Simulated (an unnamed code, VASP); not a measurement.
# InAs: VASP beside the unnamed code, part 2 of 2

One calculation is typed for both programs; each brings its own data sets. How far apart do they land? The cell is taken from a series of runs on this material, whose earlier steps may have relaxed, scaled, displaced or heated it; both programs get it as it stands.

VASP 6.6.1 and the unnamed code.

So far: Set-up; VASP: zone-centre phonons, LDA.

## (2) VASP: zone-centre phonons, LDA (continued)

Level of this step: LDA; plane waves and PAW (As, In_d) (VASP).

Numbers of over 12 decimals in the logs are rounded to 6 here.

Parts of OUTCAR (step 2):

```text
ion  position               nearest neighbor table
   1  0.750  0.750  0.750-   2 2.63   2 2.63   2 2.63   2 2.63
   2  0.000  0.000  0.000-   1 2.63   1 2.63   1 2.63   1 2.63

  LATTYP: Found a trigonal (rhomboedric) cell.
 ALAT       =     4.2884811896
 COS(alpha) =     0.4997836574

 Subroutine GETGRP returns: Found  6 space group operations
 (whereof  6 operations were pure point group operations)

The static configuration has the point symmetry C_3v.

   k-points           NKPTS =   1728   k-points in BZ     NKDIM =   1728   number of bands    NBANDS=     15

   dimension x,y,z NGX =    32 NGY =   32 NGZ =   32
   dimension x,y,z NGXF=    64 NGYF=   64 NGZF=   64

   ENCUT  =  500.0 eV  36.75 Ry    6.06 a.u.   7.82  7.82  7.82*2*pi/ulx,y,z

   NELECT =      18.0000    total number of electrons

 k-points in reciprocal lattice and weights: Points of the shifted mesh
   0.04166667  0.04166667  0.04166667       0.001
   0.04166667  0.04166667  0.12500000       0.001
   0.04166667  0.04166667  0.20833333       0.001
   0.04166667  0.04166667  0.29166667       0.001
   0.04166667  0.04166667  0.37500000       0.001
   0.04166667  0.04166667  0.45833333       0.001
   0.04166667  0.04166667  0.54166667       0.001
   0.04166667  0.04166667  0.62500000       0.001
   0.04166667  0.04166667  0.70833333       0.001
[...]
0.95833333  0.95833333  0.87500000       0.001
   0.95833333  0.95833333  0.95833333       0.001

 average (electrostatic) potential at core
       1 -53.2035       2 -96.1931

  Total       -0.3433819     -0.3433819     -0.3433819      0.0003207      0.0003207      0.0003207
  in kB       -9.8616944     -9.8616944     -9.8616944      0.0092096      0.0092096      0.0092096
  external PRESSURE =      -9.8616944 kB  Pullay stress =       0.0000000 kB

  energy-cutoff  :      500.00
  volume of cell :       55.79
      direct lattice vectors                 reciprocal lattice vectors
    -0.000656005  3.032414095  3.032414095    -0.164831638  0.164867303  0.164867303
     3.032414095 -0.000656005  3.032414095     0.164867303 -0.164831638  0.164867303
     3.032414095  3.032414095 -0.000656005     0.164867303  0.164867303 -0.164831638

 POSITION                                       TOTAL-FORCE (eV/Angst)
 -----------------------------------------------------------------------------------
      4.54792      4.54792      4.54792         0.000173      0.000173      0.000173
      0.00021      0.00021      0.00021        -0.000173     -0.000173     -0.000173
 -----------------------------------------------------------------------------------
    total drift:                                0.000013      0.000013      0.000014

 Eigenvectors and eigenvalues of the dynamical matrix
 ----------------------------------------------------

   1 f  =    6.311272 THz    39.654891 2PiTHz  210.521370 cm-1    26.101312 meV
             X         Y         Z           dx          dy          dz
      4.547921  4.547921  4.547921    -0.449423   -0.449423   -0.449423
      0.000209  0.000209  0.000209     0.362425    0.362425    0.362425

   2 f  =    6.307694 THz    39.632407 2PiTHz  210.402009 cm-1    26.086513 meV
             X         Y         Z           dx          dy          dz
      4.547921  4.547921  4.547921    -0.352010    0.634284   -0.282274
      0.000209  0.000209  0.000209     0.283892   -0.511542    0.227650

   3 f  =    6.307694 THz    39.632407 2PiTHz  210.402009 cm-1    26.086513 meV
             X         Y         Z           dx          dy          dz
      4.547921  4.547921  4.547921     0.529175    0.040262   -0.569437
      0.000209  0.000209  0.000209    -0.426773   -0.032471    0.459244

   4 f/i=    0.004956 THz     0.031138 2PiTHz    0.165305 cm-1     0.020495 meV
             X         Y         Z           dx          dy          dz
      4.547921  4.547921  4.547921     0.091617    0.390943   -0.482560
      0.000209  0.000209  0.000209     0.113600    0.484748   -0.598348

   5 f/i=    0.004956 THz     0.031138 2PiTHz    0.165305 cm-1     0.020495 meV
             X         Y         Z           dx          dy          dz
      4.547921  4.547921  4.547921     0.504317   -0.331501   -0.172816
      0.000209  0.000209  0.000209     0.625326   -0.411043   -0.214283

   6 f/i=    0.005205 THz     0.032702 2PiTHz    0.173610 cm-1     0.021525 meV
             X         Y         Z           dx          dy          dz
      4.547921  4.547921  4.547921     0.362425    0.362425    0.362425
      0.000209  0.000209  0.000209     0.449423    0.449423    0.449423

 ELASTIC MODULI CONTR FROM IONIC RELAXATION (kBar)
 Direction    XX          YY          ZZ          XY          YZ          ZX
 --------------------------------------------------------------------------------
 XX          -0.0017      0.0005      0.0005     -0.0460      0.5800     -0.1464
 YY           0.0005     -0.0017      0.0005     -0.1464     -0.0460      0.5800
 ZZ           0.0005      0.0005     -0.0017      0.5800     -0.1464     -0.0460
 XY          -0.0460     -0.1464      0.5800   -216.3320      0.9913      0.9913
 YZ           0.5800     -0.0460     -0.1464      0.9913   -216.3320      0.9913
 ZX          -0.1464      0.5800     -0.0460      0.9913      0.9913   -216.3320
 --------------------------------------------------------------------------------
```

## (3) the unnamed code: zone-centre phonons, LDA

The unnamed code runs on its PAW soft_1 files.

The same cell, functional (in two slightly different forms), mesh and smearing now go to the unnamed code, which takes its cutoff from its data sets.

input.yaml reads:

```yaml
crystal:
  lattice:
    - [-0.0006560048, 3.0324140947, 3.0324140947]
    - [3.0324140947, -0.0006560048, 3.0324140947]
    - [3.0324140947, 3.0324140947, -0.0006560048]
  atoms:
    - { symbol: As, position: [0.7499656046, 0.7499656046, 0.7499656046] }
    - { symbol: In, position: [3.43954e-05, 3.43954e-05, 3.43954e-05] }
kpoints:
  mp_grid: { grid: [12, 12, 12], shift: [0.5, 0.5, 0.5] }
hamiltonian:
  xc: lda
  pseudopotentials: { kind: paw, paw: { folder: soft_1 }, xc_functional: pbe }
scf:
  occupations: { method: gaussian, width: 0.015 }
output:
  eigenvalues: true
phonons:
  method: dfpt
```

On the command line:

```
$ dft run input.yaml --threads 4 --pin off --max-ram 10240MiB --backend cpu --events-out ev --progress --plain --runs-dir out
```

Output:

```text
Engine: dft, x86_64-unknown-linux-gnu
Pseudopotentials: kind: paw
Pseudopotential: As, paw, valence charge 15, recommended cutoff 420 eV (normal), soft_1/As.paw
Pseudopotential: In, paw, valence charge 13, recommended cutoff 420 eV (normal), soft_1/In.paw
Functional definition: SPW92
  exchange = slater_x
  correlation = pw_c
Crystal: 2 atoms, lattice volume = 55.787 Å³
Basis set: ecut = 420 eV, 1067 PW (Γ), exchange–correlation on 60×60×60 points (8 copies of the dense FFT grid, shifted against one another)
Bands: 18, of which v1, the nominal top of the filled ones, is band 14 counted from 1 (13 counted from 0)
Symmetry: 6 space group operations
k-points: 468 of 1728 (irreducible under 2 space group operations, time reversal used)
Non-local potential: As, projectors of the file, l = 0: 2, l = 1: 2, l = 2: 3, l = 3: 1
Non-local potential: In, projectors of the file, l = 0: 2, l = 1: 2, l = 2: 2, l = 3: 1
PAW form: soft (Blöchl's): semilocal exchange-correlation on the pseudo side does not see the compensation charge
PAW frozen core: As, regenerated for the run's functional, and the local potential with it (the file was generated under x = pbe(κ = 0.804, μ = 0.219515), c = pbe(β = 0.066725))
PAW frozen core: In, regenerated for the run's functional, and the local potential with it (the file was generated under x = pbe(κ = 0.804, μ = 0.219515), c = pbe(β = 0.066725))
PAW one-centre angular grid: As, 590 points (default); XC on 64 Gauss nodes
PAW one-centre angular grid: In, 590 points (default); XC on 64 Gauss nodes
Initial density: superposition of atomic densities (chi_scale 0.1, normalization cell, long waves kept (reshape's long-wave potential 0.00 eV rms))
Initial wavefunctions: pseudopotential atomic-orbital guess
Functional: x = slater, c = lda
SCF iter   1: F=—  HF=-10231.421896 eV  |F-HF|=—  |Δ(HF+E_count)|=         —  Δρ=2.74e-2  dr2=3.70e-1  ethr=3.10e-3  ⟨swp⟩=6.0  Hψ=42221  notcnv=0
preconditioner: auto → none  [insulator: Δε(μ)=0.380 eV  Ē_g=14.622 eV  σ=0.015 eV  W_gap=1.00  n_scr=14 (ndim 8)  ℏωp=21.1 eV  f_vac=0.009  D(μ)=0.00/eV (n_scr^D=0)  ε∞_Penn≈3.1]
SCF iter   2: F=—  HF=-10231.316756 eV  |F-HF|=—  |Δ(HF+E_count)|=   1.05e-1  Δρ=1.22e-2  dr2=6.24e-2  ethr=1.32e-3  ⟨swp⟩=2.0  Hψ=14040  notcnv=0
SCF iter   3: F=—  HF=-10231.301978 eV  |F-HF|=—  |Δ(HF+E_count)|=   1.48e-2  Δρ=2.47e-3  dr2=7.76e-3  ethr=2.23e-4  ⟨swp⟩=3.1  Hψ=15169  notcnv=0
SCF iter   4: F=—  HF=-10231.298781 eV  |F-HF|=—  |Δ(HF+E_count)|=   3.20e-3  Δρ=6.46e-4  dr2=1.11e-4  ethr=2.77e-5  ⟨swp⟩=3.0  Hψ=18543  notcnv=0
SCF iter   5: F=—  HF=-10231.298805 eV  |F-HF|=—  |Δ(HF+E_count)|=   2.36e-5  Δρ=1.72e-4  dr2=5.53e-6  ethr=3.96e-7  ⟨swp⟩=3.0  Hψ=15999  notcnv=0
SCF iter   6: F=—  HF=-10231.298808 eV  |F-HF|=—  |Δ(HF+E_count)|=   3.48e-6  Δρ=1.31e-5  dr2=4.62e-8  ethr=1.97e-8  ⟨swp⟩=2.0  Hψ=14751  notcnv=0
SCF iter   7: F=—  HF=-10231.298809 eV  |F-HF|=—  |Δ(HF+E_count)|=   5.80e-7  Δρ=6.34e-6  dr2=2.00e-8  ethr=1.65e-10  ⟨swp⟩=2.0  Hψ=14976  notcnv=0
SCF iter   8: F=—  HF=-10231.298809 eV  |F-HF|=—  |Δ(HF+E_count)|=   1.39e-8  Δρ=5.97e-7  dr2=8.49e-11  ethr=7.14e-11  ⟨swp⟩=2.0  Hψ=14976  notcnv=0
SCF iter   9: F=-10231.298809 eV  HF=-10231.298809 eV  |F-HF|=3.64e-12  |Δ(HF+E_count)|=  3.64e-12  Δρ=9.22e-8  dr2=2.45e-12  ethr=1.00e-12  ⟨swp⟩=5.8  Hψ=34732  notcnv=0
SCF 1 converged in 9 iterations: F = -10231.298809 eV  dr2 = 2.45e-12
  greatest PAW one-centre occupation: 0.999 electrons in one spin orbital (limit 2), on the As atom at site 0 (counted from 0), in its partial waves of l = 2
DFPT response loops at Γ: preconditioner auto → none (the input reference at scf.mixing.eps_inf says where Resta's filter doesn't serve); β = 0.50; Broyden in place of MSR1
SCF converged after 9 iterations
Free energy (F): -10231.298809 eV
Harris-Foulkes:  -10231.298809 eV  (|F-HF|=3.64e-12)
Internal energy: -10231.298809 eV  (E = F + TS)
E sigma→0 (E₀):  -10231.298809 eV
Fermi energy:    7.375823 eV
--- Per-component energies (eV) ---
  E_band       = -330.109449
  E_kinetic    = 317.974062
  E_local      = -3498.449193  (includes V_loc(G=0)·N_el)
  E_nonlocal   = -59.490625
  E_hartree    = 1735.726505
  E_xc         = -212.110446
  E_vxc        = -164.389750  (∫ρ·V_xc dr)
  E_paw        = -6001.797003  (= ΣΔE_a)
  E_vpaw       = -397.207021  (= ΣTr[D̂ρ^β])
  E_aug_tail   = 0.000080  (compensation charges beyond the density's cutoff)
  E_ewald      = -2515.511953
  E_core_change = 2.359764  (= ΣΔE_core)
  E_smearing   = -0.000000  (= −TS)
  E_closure    = -0.000000  (closes the sum)
  Σ components = -10231.298809   (vs F -10231.298809, Δ=0.00e0)
--- Band table (eV; the first three rows and the last of 468) ---
  k-point 0: bands = [... 10 lower, -4.6222, 6.3949, 7.2140, 7.2140, 7.5372, 11.0677, 11.1048, 11.1048]
  k-point 1: bands = [... 10 lower, -4.5270, 5.5551, 6.9527, 7.1659, 8.1287, 11.0144, 11.1916, 11.4570]
  k-point 2: bands = [... 10 lower, -4.2997, 4.4083, 6.6539, 6.9669, 8.4598, 11.3309, 11.4688, 11.8876]
  k-point 467: bands = [... 10 lower, -3.1869, 1.4599, 6.0986, 6.2227, 8.1806, 11.7751, 11.9189, 13.9897]
--- Phonons (Γ-DFPT): 2 representative perturbations + reference, on 468 of 1728 k-points (Σ response iterations 6) ---
  k mesh reduced under 2 symmetry operations, with k and −k counted as one. Each operation leaves every solved perturbation unchanged. A smaller set is not used because it would not reduce the number of displacements times k-points to solve
  ASR residual: 1.062e-4 → 0.000e0 eV/Å²; symmetrization residual: 1.886e-5 eV/Å²
  ASR residual per site (eV/Å²): 1.34e-5 1.06e-4
  Γ frequencies (cm⁻¹): 0.00 0.00 0.00 209.57 209.57 209.73
  non-analytic LO–TO correction: not included (Born effective charges unavailable; polar crystals: no LO–TO splitting at Γ)
```

Elapsed: 27 s, on 4 threads of AMD EPYC 7B13 (Zen 3), shared host; peak memory 1.5 GiB.

## (4) Side by side

Known differences besides the potentials themselves: the two LDA forms differ slightly; the data sets hold 28 valence electrons in the unnamed code (on its PAW soft_1 files) and 18 in VASP; the cutoff is 420 eV in the unnamed code and 500 eV in VASP; VASP's log shows a relativistic correction to its local exchange, the unnamed code's none. Total energies have different zeros and are not compared.

Both answers:

| quantity | unnamed code | VASP | difference |
| --- | --- | --- | --- |
| optical mode 1 to 2 (cm⁻¹) | 209.6 | 210.4 | -0.40 % |
| optical mode 3 (cm⁻¹) | 209.7 | 210.5 | -0.38 % |

Modes are paired by rising frequency, not by their patterns, so a pair may set unlike modes beside each other; they are those without the splitting of longitudinal modes.

## (5) What came out

```json
{
 "r.m.s. difference of the optical zone-centre modes, each program's sorted by frequency (zone-centre phonons, LDA)": "0.82 cm⁻¹"
}
```

What this shows: The r.m.s. difference of the optical zone-centre modes, each program's sorted by frequency is 0.82 cm⁻¹ (zone-centre phonons, LDA). The data sets hold unlike numbers of valence electrons (28 in the unnamed code and 18 in VASP), so part of the differences may come from the potentials. How closely two codes agree says nothing of how well the functional describes the real material.

[Lines on the potential files, build, host, timing and source positions are cut from VASP's logs without a mark.]

[Logs are printed without paths, hosts, clocks, repeated set-up lines and the standing remarks that a program may print on its own settings, such as how far it seeks lower states.]

[Hosts, paths, dates, database ids (printed as entryN), source tags and the programs' standing remarks are cut or masked in the printed files.]

[VASP runs that did not converge can be left out without a line of their own.]
